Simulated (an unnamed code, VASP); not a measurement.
**CsPbBr3 in two plane-wave programs**

Aim: how closely do two programs agree when they are given the same cell, functional and k mesh? The cell is taken from a series of runs on this material, whose earlier steps may have relaxed, scaled, displaced or heated it; both programs get it as it stands.

Method: plane waves, with VASP 6.6.1 beside it; HSE06, in the unnamed code.

### Step 1. The starting structure

Symmetry: Pm-3m, No. 221, cubic system. The conventional cell has a = 6.187 Å, b = 6.187 Å, c = 6.187 Å, α = 90.00°, β = 90.00°, γ = 90.00°. Nearest to Cs lie 12 Br at 4.37 Å. Nearest to Pb lie 6 Br at 3.09 Å. Nearest to Br lie 2 Pb at 3.09 Å and 4 Cs at 4.37 Å. Farther neighbours and most contacts between anions are not listed.

As a file:

```cif
data_structure
_symmetry_space_group_name_H-M 'Pm-3m'
_symmetry_Int_Tables_number 221
_cell_length_a 6.1866
_cell_length_b 6.1866
_cell_length_c 6.1866
_cell_angle_alpha 90.000
_cell_angle_beta 90.000
_cell_angle_gamma 90.000
_cell_volume 236.78
loop_
_atom_site_label
_atom_site_type_symbol
_atom_site_symmetry_multiplicity
_atom_site_Wyckoff_symbol
_atom_site_fract_x
_atom_site_fract_y
_atom_site_fract_z
_atom_site_occupancy
Cs1 Cs 1 a 0.00000 0.00000 0.00000 1
Pb1 Pb 1 b 0.50000 0.50000 0.50000 1
Br1 Br 3 c 0.50000 0.50000 0.00000 1
```

### Step 2. VASP: single point, HSE06

With cell and atoms fixed, the geometry can't cause a difference; cores, projectors, grids and the points listed under the comparison can.

Lines of VASP's logs that name or quote its potential files are left out.

The run reads the wave functions of an earlier VASP run, which isn't shown here.

Input file INCAR:

```
SYSTEM = CsPbBr3
PREC = Accurate
ENCUT = 400
EDIFF = 1E-06
NELM = 100
ISMEAR = 0
SIGMA = 0.01
LREAL = .FALSE.
ALGO = Normal
LHFCALC = .TRUE.
AEXX = 0.25
GGA = PE
HFSCREEN = 0.208
LASPH = .TRUE.
NBANDS = 28
PRECFOCK = Fast
LORBIT = 11
LWAVE = .FALSE.
LCHARG = .FALSE.
ISIF = 2
```

Input file POSCAR:

```
CsPbBr3
1.0
    6.1865760528      0.0000000000      0.0000000000
    0.0000000000      6.1865760528      0.0000000000
    0.0000000000      0.0000000000      6.1865760528
Cs Pb Br
1 1 3
Direct
    0.0000000000      0.0000000000      0.0000000000
    0.5000000000      0.5000000000      0.5000000000
    0.5000000000      0.5000000000      0.0000000000
    0.5000000000      0.0000000000      0.5000000000
    0.0000000000      0.5000000000      0.5000000000
```

Input file KPOINTS:

```
Automatic mesh
0
Gamma
2 2 2
0 0 0
```

PAW data sets: Cs_sv, Pb_d and Br (PBE family, release 64).

Command:

```sh
> export OMP_NUM_THREADS=3
> mpirun -np 1 vasp_std
```

Numbers of over 12 decimals in the logs are rounded to 6 here.

What it wrote:

```text
[banner, memory and clock lines left out]
running    1 mpi-ranks, on    1 nodes
 distrk:  each k-point on    1 cores,    1 groups
 distr:  one band on    1 cores,    1 groups
 Offloading initialized ...    1 GPUs detected
 POSCAR found type information on POSCAR CsPbBr
 POSCAR found :  3 types and       5 ions
 LDA part: xc-table for (Slater+PW92), standard interpolation
 found WAVECAR, reading the header
 POSCAR, INCAR and KPOINTS ok, starting setup
 FFT: planning ... GRIDC
 FFT: planning ... GRID_SOFT
 FFT: planning ... GRID
 reading WAVECAR
 the WAVECAR file was read successfully
 initial charge from wavefunction
 entering main loop
       N       E                     dE             d eps       ncg     rms          rms(c)
DAV:   1    -0.183056583870E+02   -0.18306E+02   -0.78879E-01   240   0.700E+00    0.137E+00
DAV:   2    -0.183112957463E+02   -0.56374E-02   -0.45502E-02   232   0.933E-01    0.850E-01
DAV:   3    -0.183077968872E+02    0.34989E-02   -0.44129E-03   280   0.463E-01    0.501E-01
DAV:   4    -0.183069491597E+02    0.84773E-03   -0.12634E-03   264   0.232E-01    0.299E-01
DAV:   5    -0.183067590247E+02    0.19014E-03   -0.26432E-04   272   0.114E-01    0.178E-01
DAV:   6    -0.183066989546E+02    0.60070E-04   -0.44977E-05   272   0.546E-02    0.103E-01
DAV:   7    -0.183066823435E+02    0.16611E-04   -0.17319E-05   268   0.311E-02    0.594E-02
DAV:   8    -0.183066804002E+02    0.19432E-05   -0.64401E-06   264   0.182E-02    0.342E-02
DAV:   9    -0.183066820505E+02   -0.16503E-05   -0.22708E-06   212   0.108E-02    0.197E-02
DAV:  10    -0.183066838127E+02   -0.17622E-05   -0.89222E-07   176   0.680E-03    0.115E-02
DAV:  11    -0.183066854031E+02   -0.15904E-05   -0.40114E-07   144   0.444E-03    0.682E-03
DAV:  12    -0.183066864793E+02   -0.10762E-05   -0.19020E-07   136   0.339E-03    0.404E-03
DAV:  13    -0.183066872189E+02   -0.73960E-06   -0.88973E-08   124   0.245E-03
   1 F= -.18306687E+02 E0= -.18306687E+02  d E =-.921125E-86
```

OUTCAR, selected parts (step 2):

```text
ion  position               nearest neighbor table
   1  0.000  0.000  0.000-
   2  0.500  0.500  0.500-   3 3.09   4 3.09   5 3.09   3 3.09   4 3.09   5 3.09
   3  0.500  0.500  0.000-   2 3.09   2 3.09
   4  0.500  0.000  0.500-   2 3.09   2 3.09
   5  0.000  0.500  0.500-   2 3.09   2 3.09

  LATTYP: Found a simple cubic cell.
 ALAT       =     6.1865760528

 Subroutine GETGRP returns: Found 48 space group operations
 (whereof 48 operations were pure point group operations)

The static configuration has the point symmetry O_h .

 Found      4 irreducible k-points:

   k-points           NKPTS =      4   k-points in BZ     NKDIM =      8   number of bands    NBANDS=     28

   dimension x,y,z NGX =    40 NGY =   40 NGZ =   40
   dimension x,y,z NGXF=    80 NGYF=   80 NGZF=   80

   ENCUT  =  400.0 eV  29.40 Ry    5.42 a.u.  10.09 10.09 10.09*2*pi/ulx,y,z

   NELECT =      44.0000    total number of electrons

 k-points in reciprocal lattice and weights: Automatic mesh
   0.00000000  0.00000000  0.00000000       0.125
   0.50000000  0.00000000  0.00000000       0.375
   0.50000000  0.50000000  0.00000000       0.375
   0.50000000  0.50000000  0.50000000       0.125

  exchange ACFDT corr.  =         0.00000000  see jH, gK, PRB 81, 115126

 average (electrostatic) potential at core
       1 -46.1368       2 -91.8375       3 -60.9002       4 -60.9002       5 -60.9002

 E-fermi :  -0.7400

 k-point     1 :       0.0000    0.0000    0.0000
  band No.  band energies     occupation
    ...
     18      -2.3377      2.00000
     19      -2.3377      2.00000
     20      -2.2588      2.00000
     21      -2.2588      2.00000
     22      -2.2588      2.00000
     23       3.5990      0.00000
     24       4.9636      0.00000
     25       4.9636      0.00000
     26       5.6671      0.00000
     27       5.6673      0.00000
    ...

 k-point     2 :       0.5000    0.0000    0.0000
  band No.  band energies     occupation
    ...
     18      -2.4670      2.00000
     19      -2.4178      2.00000
     20      -2.3247      2.00000
     21      -2.3247      2.00000
     22      -1.9493      2.00000
     23       2.6705      0.00000
     24       4.9481      0.00000
     25       5.2373      0.00000
     26       5.2373      0.00000
     27       5.5338      0.00000
    ...

 k-point     3 :       0.5000    0.5000    0.0000
  band No.  band energies     occupation
    ...
     18      -2.5521      2.00000
     19      -2.5077      2.00000
     20      -2.5077      2.00000
     21      -1.9533      2.00000
     22      -1.4018      2.00000
     23       2.2949      0.00000
     24       2.2949      0.00000
     25       4.8938      0.00000
     26       5.8315      0.00000
     27       5.9003      0.00000
    ...

  Total       -1.4589547     -1.4589547     -1.4589547     -0.0000000     -0.0000000      0.0000000
  in kB       -9.8719130     -9.8719130     -9.8719130     -0.0000000     -0.0000000      0.0000000
  external PRESSURE =      -9.8719130 kB  Pullay stress =       0.0000000 kB

  energy-cutoff  :      400.00
  volume of cell :      236.78
      direct lattice vectors                 reciprocal lattice vectors
     6.186576053  0.000000000  0.000000000     0.161640299  0.000000000  0.000000000
     0.000000000  6.186576053  0.000000000     0.000000000  0.161640299  0.000000000
     0.000000000  0.000000000  6.186576053     0.000000000  0.000000000  0.161640299

 POSITION                                       TOTAL-FORCE (eV/Angst)
 -----------------------------------------------------------------------------------
      0.00000      0.00000      0.00000         0.000000      0.000000      0.000000
      3.09329      3.09329      3.09329         0.000000      0.000000      0.000000
      3.09329      3.09329      0.00000         0.000000      0.000000      0.000000
      3.09329      0.00000      3.09329         0.000000      0.000000      0.000000
      0.00000      3.09329      3.09329         0.000000      0.000000      0.000000
 -----------------------------------------------------------------------------------
    total drift:                                0.000004      0.000002      0.000003

  FREE ENERGIE OF THE ION-ELECTRON SYSTEM (eV)
  ---------------------------------------------------
  free  energy   TOTEN  =       -18.3066872189 eV

  energy  without entropy=      -18.3066872189  energy(sigma->0) =      -18.30668722

 total charge
# of ion       s       p       d       tot
------------------------------------------
    1        2.141   4.744   0.005   6.890
    2        1.564   0.302   9.851  11.718
    3        1.598   3.298   0.003   4.899
    4        1.598   3.298   0.003   4.899
    5        1.598   3.298   0.003   4.899
--------------------------------------------------
tot          8.500  14.940   9.865  33.305

[... 1 further part left out ...]
```

The run ends at a pressure of -0.99 GPa.

(Part 1 of 2 ends here.)

[Lines on the potential files, build, host, timing and source positions are cut from VASP's logs without a mark.]

[Logs are printed without paths, hosts, clocks, repeated set-up lines and the standing remarks that a program may print on its own settings, such as how far it seeks lower states.]

[Hosts, paths, dates, database ids (printed as entryN), source tags and the programs' standing remarks are cut or masked in the printed files.]

[VASP runs that did not converge can be left out without a line of their own.]
